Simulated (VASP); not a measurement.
# A VASP study of BaPbO3 (rev-vdW-DF2): structure first, properties next, part 3 of 5

How well does rev-vdW-DF2 reproduce what experiment finds for BaPbO3? The cell is relaxed first, and properties follow on it. The start is a cell from a database of measured crystal structures.

VASP 6.6.1; rev-vdW-DF2; plane waves and PAW (Ba_sv, Pb_d, O).

So far, gap on the k-mesh (eV): step 2 (full relaxation (rev-vdW-DF2)) 0.216; step 3 (second relaxation) 0.214; step 4 (density, ELF and potential (rev-vdW-DF2)) 0.214. The relaxed cell has a, b, c = 6.083, 8.604, 6.183 Å (conventional setting).

The database entry behind the starting cell measured cold, at 4 K, so it need not match the best structure at ambient conditions.

### 5. Band structure (rev-vdW-DF2)

Levels along the symmetry lines show where the bands peak and cross; KPOINTS_OPT computes them in the converged potential.

Input file INCAR:

```
SYSTEM = BaPbO3
PREC = Accurate
ENCUT = 520
EDIFF = 1E-06
NELM = 100
ISMEAR = 0
SIGMA = 0.05
LREAL = .FALSE.
ALGO = Normal
GGA = MK
AGGAC = 0
LUSE_VDW = .TRUE.
PARAM1 = 0.1234
PARAM2 = 0.711357
ZAB_VDW = -1.8867
LASPH = .TRUE.
NBANDS = 66
LORBIT = 11
LWAVE = .FALSE.
LCHARG = .FALSE.
KPAR = 8
```

Input file POSCAR:

```
BaPbO3
1.0
   -3.0414470948      4.3017651882      3.0916104475
    3.0414470948     -4.3017651882      3.0916104475
    3.0414470948      4.3017651882     -3.0916104475
Ba Pb O
2 2 6
Direct
    0.2444722593      0.9944722593      0.2500000000
    0.7555277407      0.0055277407      0.7500000000
    0.5000000000      0.5000000000      0.0000000000
    0.0000000000      0.5000000000      0.5000000000
    0.2103536657      0.5000000000      0.2103536657
    0.7896463343      0.0000000000      0.2896463343
    0.7896463343      0.5000000000      0.7896463343
    0.2103536657      0.0000000000      0.7103536657
    0.6804673341      0.4304673341      0.2500000000
    0.3195326659      0.5695326659      0.7500000000
```

Input file KPOINTS:

```
Automatic mesh
0
Gamma
5 5 5
0 0 0
```

Input file KPOINTS_OPT:

```
Line mode
12
Line-mode
Reciprocal
  0.00000000   0.00000000   0.00000000 GAMMA
  0.37497039  -0.37497039  -0.37497039 X

  0.37497039  -0.37497039  -0.37497039 X
  0.25409712  -0.49584367  -0.25409712 L

  0.25409712  -0.49584367  -0.25409712 L
  0.00000000  -0.50000000   0.00000000 T

  0.00000000  -0.50000000   0.00000000 T
 -0.25000000  -0.25000000  -0.25000000 W

 -0.25000000  -0.25000000  -0.25000000 W
  0.00000000   0.00000000  -0.50000000 R

  0.00000000   0.00000000  -0.50000000 R
 -0.37497039   0.37497039  -0.62502961 X1

 -0.37497039   0.37497039  -0.62502961 X1
 -0.50000000   0.50000000  -0.50000000 Z

 -0.50000000   0.50000000  -0.50000000 Z
  0.00000000   0.00000000   0.00000000 GAMMA

  0.00000000   0.00000000   0.00000000 GAMMA
 -0.37912673  -0.37912673   0.37912673 Y

 -0.37912673  -0.37912673   0.37912673 Y
 -0.50000000   0.00000000   0.00000000 S

 -0.50000000   0.00000000   0.00000000 S
 -0.25000000  -0.25000000  -0.25000000 W

 -0.25409712  -0.50415633   0.25409712 L1
 -0.37912673  -0.37912673   0.37912673 Y

 -0.62087327   0.37912673  -0.37912673 Y1
 -0.50000000   0.50000000  -0.50000000 Z
```

The projector-augmented-wave data sets are Ba_sv, Pb_d and O (PBE family, release 64).

Started as:

```bash
$ mpirun -np 8 vasp_std
```

What it wrote:

```text
[... set-up lines as in an earlier step ...]
 entering main loop
       N       E                     dE             d eps       ncg     rms          rms(c)
DAV:   1     0.102882873225E+04    0.10288E+04   -0.38294E+04  3564   0.139E+03
DAV:   2     0.102080097991E+03   -0.92675E+03   -0.84084E+03  3892   0.393E+02
DAV:   3    -0.404255034984E+02   -0.14251E+03   -0.13631E+03  4080   0.167E+02
DAV:   4    -0.499787976019E+02   -0.95533E+01   -0.94141E+01  5152   0.427E+01
DAV:   5    -0.502933657295E+02   -0.31457E+00   -0.31391E+00  5040   0.705E+00    0.183E+01
DAV:   6    -0.410512072058E+02    0.92422E+01   -0.27200E+01  5136   0.402E+01    0.807E+00
DAV:   7    -0.408939813673E+02    0.15723E+00   -0.29108E+00  4592   0.815E+00    0.412E+00
DAV:   8    -0.408185689843E+02    0.75412E-01   -0.55595E-01  4000   0.358E+00    0.100E+00
DAV:   9    -0.408020911391E+02    0.16478E-01   -0.45387E-02  6072   0.153E+00    0.309E-01
DAV:  10    -0.408034874475E+02   -0.13963E-02   -0.11190E-02  3984   0.477E-01    0.159E-01
DAV:  11    -0.408041279097E+02   -0.64046E-03   -0.12445E-03  4776   0.287E-01    0.405E-02
DAV:  12    -0.408042066684E+02   -0.78759E-04   -0.19110E-04  5032   0.812E-02    0.192E-02
DAV:  13    -0.408042134182E+02   -0.67498E-05   -0.17995E-05  4816   0.267E-02    0.864E-03
DAV:  14    -0.408042145432E+02   -0.11249E-05   -0.40098E-06  4000   0.102E-02    0.341E-03
DAV:  15    -0.408042145045E+02    0.38614E-07   -0.88185E-07  2832   0.768E-03
   1 F= -.40804215E+02 E0= -.40804210E+02  d E =-.870099E-05
 Start KPOINTS_OPT (optional k-point list driver)
k-point batch [1-27\156]
       N       E                     dE             ncg
DAV:   1     0.137959635477E+05   -0.29646E+05     3572
DAV:   2    -0.103073908240E+05   -0.24103E+05     3772
DAV:   3    -0.141070020790E+05   -0.37996E+04     4198
DAV:   4    -0.143543115504E+05   -0.24731E+03     4992
DAV:   5    -0.143638320752E+05   -0.95205E+01     5096
DAV:   6    -0.143639942647E+05   -0.16219E+00     4592
DAV:   7    -0.143639991535E+05   -0.48887E-02     5168
DAV:   8    -0.143639991984E+05   -0.44979E-04     4568
DAV:   9    -0.143639991991E+05   -0.67886E-06     3064
[...]
k-point batch [136-156\156]
       N       E                     dE             ncg
DAV:   1     0.229761320174E+05   -0.30943E+05     2780
DAV:   2     0.416786878066E+04   -0.18808E+05     2932
DAV:   3     0.118438357463E+04   -0.29835E+04     3286
DAV:   4     0.982653004708E+03   -0.20173E+03     3968
DAV:   5     0.975869726860E+03   -0.67833E+01     3968
DAV:   6     0.975719451903E+03   -0.15027E+00     3696
DAV:   7     0.975716524399E+03   -0.29275E-02     4008
DAV:   8     0.975716482247E+03   -0.42152E-04     3616
DAV:   9     0.975716481705E+03   -0.54184E-06     2448
```

Run time: 6.1 min. Hardware: 8 MPI ranks of Intel Xeon Platinum 8488C (Sapphire Rapids), shared host; peak memory 8 GiB.

Parts of OUTCAR (step 5):

```text
   k-points           NKPTS =     27   k-points in BZ     NKDIM =     27   number of bands    NBANDS=     66

   NELECT =      84.0000    total number of electrons

 E-fermi :   3.1072

 k-point     1 :       0.0000    0.0000    0.0000
  band No.  band energies     occupation
    ...
     38       2.6123      2.00000
     39       2.6819      2.00000
     40       2.7446      2.00000
     41       2.8070      2.00000
     42       2.9935      1.99871
     43       3.2075      0.00457
     44       7.7227      0.00000
     45       8.0733      0.00000
     46       8.1050      0.00000
     47       8.2158      0.00000
    ...

Total vdW correction in eV:     13.6157461

  Total       -0.0670567     -0.0220175     -0.0349904      0.0000000      0.0000000      0.0000000
  in kB       -0.6640194     -0.2180257     -0.3464878      0.0000000      0.0000000      0.0000000
  external PRESSURE =      -0.4095110 kB  Pullay stress =       0.0000000 kB

 POSITION                                       TOTAL-FORCE (eV/Angst)
 -----------------------------------------------------------------------------------
      3.04145     -2.15088      3.05743        -0.000000     -0.000000     -0.005425
      0.00000      6.45265      0.03418         0.000000      0.000000      0.005425
      0.00000      0.00000      3.09161         0.000000     -0.000000      0.000000
      3.04145      0.00000      0.00000         0.000000     -0.000000      0.000000
      1.52072     -0.34110      1.54581         0.000000     -0.001173      0.000000
     -1.52072      4.64286      1.54581        -0.000000      0.001173      0.000000
      1.52072      4.64286      1.54581        -0.000000      0.001173      0.000000
      1.52072      3.96067     -1.54581         0.000000     -0.001173      0.000000
     -0.00000      2.15088      2.66167         0.000000     -0.000000      0.001124
      3.04145      2.15088      0.42994        -0.000000      0.000000     -0.001124
 -----------------------------------------------------------------------------------
    total drift:                               -0.000000     -0.000000      0.000000

  FREE ENERGIE OF THE ION-ELECTRON SYSTEM (eV)
  ---------------------------------------------------
  free  energy   TOTEN  =       -40.8042145045 eV

  energy  without entropy=      -40.8042058036  energy(sigma->0) =      -40.80421015

Total vdW correction in eV:     13.6157765

[... 9 parts as in an earlier step ...]

[... 7 further parts left out ...]
```

Spin-orbit coupling is off here; it can split and shift levels that hold much weight on Ba and Pb by tenths of an eV or more.

This step gave:

* SCF cycles: 15
* bands: 66
* pressure: -0.04095 GPa
* least gap on mesh and path: 0.2140 eV
* least direct gap on mesh and path: 0.2140 eV

Electronic bands along the path, in eV, zero at the valence-band top; v1 is the highest filled band, c1 the lowest empty one:

```tsv
point	v4	v3	v2	v1	c1	c2	c3	c4
Γ	-0.31	-0.25	-0.19	0.00	0.21	4.73	5.08	5.11
0.55 of the way	-0.52	-0.48	-0.42	-0.31	1.35	3.94	5.82	5.82
X	-0.70	-0.56	-0.47	-0.17	2.91	3.48	6.63	6.81
0.55 of the way	-0.67	-0.52	-0.41	-0.24	2.99	3.45	6.61	6.92
L	-0.59	-0.56	-0.33	-0.28	3.19	3.29	6.52	6.93
0.55 of the way	-0.65	-0.53	-0.28	-0.07	2.87	3.97	6.22	6.63
T	-0.64	-0.59	-0.15	0.00	2.77	4.38	6.11	6.53
0.45 of the way	-0.67	-0.50	-0.30	-0.06	2.87	3.99	6.31	6.65
W	-0.59	-0.59	-0.27	-0.27	3.28	3.28	6.80	6.80
0.45 of the way	-0.58	-0.58	-0.28	-0.28	2.91	2.91	6.71	6.71
R	-0.48	-0.48	-0.36	-0.36	2.43	2.43	6.53	6.53
0.55 of the way	-0.68	-0.50	-0.49	-0.23	2.74	2.85	6.45	6.84
X1	-0.70	-0.56	-0.47	-0.17	2.91	3.48	6.63	6.81
0.55 of the way	-0.69	-0.59	-0.18	-0.10	2.71	4.17	6.57	6.84
Z	-0.68	-0.61	-0.14	-0.01	2.65	4.39	6.48	6.93
0.45 of the way	-0.53	-0.45	-0.16	0.00	1.18	4.63	5.74	5.79
Γ	-0.31	-0.25	-0.19	0.00	0.21	4.73	5.08	5.11
0.45 of the way	-0.46	-0.33	-0.26	-0.23	0.88	4.23	5.56	5.75
Y	-0.58	-0.56	-0.53	-0.05	2.89	3.47	6.62	6.73
0.45 of the way	-0.58	-0.46	-0.41	-0.10	2.69	2.78	6.42	6.66
S	-0.44	-0.38	-0.32	-0.21	2.28	2.36	6.31	6.54
0.55 of the way	-0.54	-0.53	-0.28	-0.25	2.84	2.91	6.40	6.71
W	-0.59	-0.59	-0.27	-0.27	3.28	3.28	6.80	6.80
jump to L1	-0.59	-0.56	-0.33	-0.28	3.19	3.29	6.52	6.93
0.55 of the way	-0.68	-0.54	-0.42	-0.12	2.95	3.45	6.63	6.78
Y	-0.58	-0.56	-0.53	-0.05	2.89	3.47	6.62	6.73
```

Of the projections kept (Ba, Pb, O), the largest for each band there, as a share of the weight inside these atoms' spheres; weight between the spheres isn't counted:

```tsv
point	v4	v3	v2	v1	c1	c2	c3	c4
Γ	O 0.95	O 0.91	O 0.86	O 0.92	O 0.82	Ba 0.48	Ba 0.47	Ba 0.89
X	O 0.93	O 0.93	O 0.89	O 0.95	O 0.61	O 0.58	Ba 0.69	Ba 0.55
L	O 0.92	O 0.91	O 0.95	O 0.94	O 0.61	O 0.61	Ba 0.62	Ba 0.48
T	O 0.92	O 0.94	O 0.87	O 0.96	O 0.64	O 0.64	Ba 0.60	Ba 0.62
W	O 0.92	O 0.92	O 0.94	O 0.94	O 0.61	O 0.61	Ba 0.50	Ba 0.50
R	O 0.94	O 0.94	O 0.94	O 0.94	O 0.54	O 0.54	Ba 0.74	Ba 0.74
```

The path finds the gap of the mesh within 0.02 eV, so the mesh comes close to both band edges.

### 6. Total and projected DOS (rev-vdW-DF2)

Here the states are counted by energy and projected on the atoms. The mesh is finer than in the run before.

Changes to INCAR since step 5:

```diff
@@ -5,3 +5,3 @@
 NELM = 100
-ISMEAR = 0
+ISMEAR = -5
 SIGMA = 0.05
@@ -21 +21,2 @@
 KPAR = 8
+NEDOS = 2001
```

POSCAR is that of step 5.

Input file KPOINTS:

```
Automatic mesh
0
Gamma
8 8 8
0 0 0
```

Started as:

```bash
$ mpirun -np 8 vasp_std
```

What it wrote:

```text
[... set-up lines as in an earlier step ...]
 entering main loop
       N       E                     dE             d eps       ncg     rms          rms(c)
DAV:   1     0.102030723900E+04    0.10203E+04   -0.38428E+04 12556   0.139E+03
DAV:   2     0.101342370852E+03   -0.91896E+03   -0.83442E+03 13436   0.390E+02
DAV:   3    -0.405065295204E+02   -0.14185E+03   -0.13560E+03 14504   0.167E+02
DAV:   4    -0.500149840379E+02   -0.95085E+01   -0.93732E+01 18096   0.426E+01
DAV:   5    -0.502933690635E+02   -0.27839E+00   -0.27776E+00 17624   0.669E+00    0.183E+01
DAV:   6    -0.410497517459E+02    0.92436E+01   -0.27256E+01 18032   0.403E+01    0.807E+00
DAV:   7    -0.408939687908E+02    0.15578E+00   -0.29219E+00 16160   0.817E+00    0.412E+00
DAV:   8    -0.408186230674E+02    0.75346E-01   -0.55521E-01 14102   0.359E+00    0.100E+00
DAV:   9    -0.408022418091E+02    0.16381E-01   -0.44855E-02 21294   0.152E+00    0.316E-01
DAV:  10    -0.408035226761E+02   -0.12809E-02   -0.11434E-02 14048   0.478E-01    0.167E-01
DAV:  11    -0.408042193797E+02   -0.69670E-03   -0.14169E-03 16846   0.305E-01    0.439E-02
DAV:  12    -0.408042982694E+02   -0.78890E-04   -0.20207E-04 18056   0.855E-02    0.194E-02
DAV:  13    -0.408043060717E+02   -0.78023E-05   -0.20753E-05 17336   0.284E-02    0.884E-03
DAV:  14    -0.408043076024E+02   -0.15307E-05   -0.50091E-06 14218   0.116E-02    0.344E-03
DAV:  15    -0.408043076328E+02   -0.30383E-07   -0.99501E-07 10224   0.882E-03
   1 F= -.40804308E+02 E0= -.40804308E+02  d E =0.000000E+00
```

Elapsed: 5.2 min, on 8 MPI ranks; peak memory 11 GiB; 41 min of CPU time.

OUTCAR, selected parts (step 6):

```text
   k-points           NKPTS =     95   k-points in BZ     NKDIM =     95   number of bands    NBANDS=     66

   NELECT =      84.0000    total number of electrons

 E-fermi :   2.9953

 k-point     1 :       0.0000    0.0000    0.0000
  band No.  band energies     occupation
    ...
     38       2.6123      2.00000
     39       2.6819      2.00000
     40       2.7445      2.00000
     41       2.8070      2.00000
     42       2.9934      2.00000
     43       3.2075      0.00000
     44       7.7227      0.00000
     45       8.0733      0.00000
     46       8.1050      0.00000
     47       8.2158      0.00000
    ...

Total vdW correction in eV:     13.6157265

  Total       -0.0688690     -0.0244881     -0.0363621      0.0000000      0.0000000      0.0000000
  in kB       -0.6819659     -0.2424902     -0.3600711      0.0000000      0.0000000      0.0000000
  external PRESSURE =      -0.4281757 kB  Pullay stress =       0.0000000 kB

 POSITION                                       TOTAL-FORCE (eV/Angst)
 -----------------------------------------------------------------------------------
      3.04145     -2.15088      3.05743         0.000000     -0.000000     -0.005130
      0.00000      6.45265      0.03418        -0.000000     -0.000000      0.005130
      0.00000      0.00000      3.09161        -0.000000     -0.000000     -0.000000
      3.04145      0.00000      0.00000        -0.000000     -0.000000     -0.000000
      1.52072     -0.34110      1.54581        -0.000000     -0.001066     -0.000000
     -1.52072      4.64286      1.54581         0.000000      0.001066     -0.000000
      1.52072      4.64286      1.54581         0.000000      0.001066     -0.000000
      1.52072      3.96067     -1.54581        -0.000000     -0.001066     -0.000000
     -0.00000      2.15088      2.66167        -0.000000     -0.000000      0.000997
      3.04145      2.15088      0.42994        -0.000000     -0.000000     -0.000997
 -----------------------------------------------------------------------------------
    total drift:                               -0.000000     -0.000000      0.000000

  FREE ENERGIE OF THE ION-ELECTRON SYSTEM (eV)
  ---------------------------------------------------
  free  energy   TOTEN  =       -40.8043076328 eV

  energy  without entropy=      -40.8043076328  energy(sigma->0) =      -40.80430763

Total vdW correction in eV:     13.6157602

[... 8 parts as in an earlier step ...]

[... 8 further parts left out ...]
```

Numbers from this step:

| Item | Value |
| --- | --- |
| irreducible k-points | 95 |
| Fermi energy | 2.995 eV |
| pressure | -0.04282 GPa |
| gap on the k-mesh | 0.2141 eV |
| least direct gap on the k-mesh | 0.2141 eV |

The density of states has structure finer than the step of the table below, so its rows give means over 1 eV, whole bins alone (the curve runs from -12.0 to 6.77 eV). Peaks (eV: height): total -10.0: 57.8, -1.9: 14.4, -0.5: 23.4; O p -3.6: 3.17, -1.9: 7.22, -1.0: 11.1, -0.5: 15.8; Pb p -3.6: 1.15, -1.9: 0.569, 6.4: 0.437; Pb s -6.8: 0.922, -6.4: 0.868, 2.8: 0.497, 3.4: 0.599; Ba d -1.0: 0.508.

States under -12.0 eV and over 6.8 eV are left out. Density of states against energy, zero at the valence-band top; means over each step; values in states/eV/cell:

```tsv
energy (eV)	total	O p	Pb p	Pb s	Ba d	Ba p	O s
-11	4.4e-4	0	0	0	0	3.7e-4	0
-10	12.0	0.0984	0.00630	0.0152	0.00143	10.6	0.208
-9	0.0565	0.0128	3.5e-4	0.0285	0	2.6e-4	7.1e-4
-8	0.696	0.160	0.0125	0.323	4.4e-4	0.00498	0.0274
-7	1.49	0.345	0.0379	0.637	0.00271	0.00918	0.102
-6	1.35	0.333	0.0549	0.530	0.00418	0.00514	0.102
-5	0.377	0.106	0.0257	0.126	0.00108	0.00339	0.0255
-4	1.53	0.748	0.271	0.0117	0.0138	0.0171	0.00624
-3	3.02	1.51	0.456	0.0381	0.0264	0.0327	0.0315
-2	6.52	3.34	0.312	0.120	0.0944	0.0858	0.0994
-1	14.8	9.26	0.124	0.0194	0.304	0.270	0.0221
0	6.18	4.25	0.0230	0.0134	0.0600	0.0697	0.00676
1	0.450	0.211	0.0165	0.109	0.00475	0.00179	0.0228
2	0.856	0.379	0.0459	0.239	0.00459	0.00175	0.0449
3	1.43	0.657	0.0763	0.401	0.00530	0.00197	0.0641
4	1.09	0.491	0.0762	0.291	0.0138	0.00139	0.0460
5	0.428	0.0526	0.0476	0.0218	0.109	8.2e-4	0.0241
6	3.65	0.367	0.241	0.0369	1.24	0.0213	0.143
```

The gap on this mesh is 0.21 eV. In the top eV of the valence band the largest shares in the PAW spheres are O p 67 %. The rest lies in smaller channels or between the spheres.

(Continued in part 4 of 5.)

[Lines on the potential files, build, host, timing and source positions are cut from VASP's logs without a mark.]

[Logs are printed without paths, hosts, clocks, repeated set-up lines and the standing remarks that a program may print on its own settings, such as how far it seeks lower states.]

[Hosts, paths, dates, database ids (printed as entryN), source tags and the programs' standing remarks are cut or masked in the printed files.]

[A measured line is paired with the nearest computed mode of its activity, which favours agreement.]

[In band tables of VASP the shares of atoms and orbitals are scaled to a sum of 1 inside the atoms' spheres.]
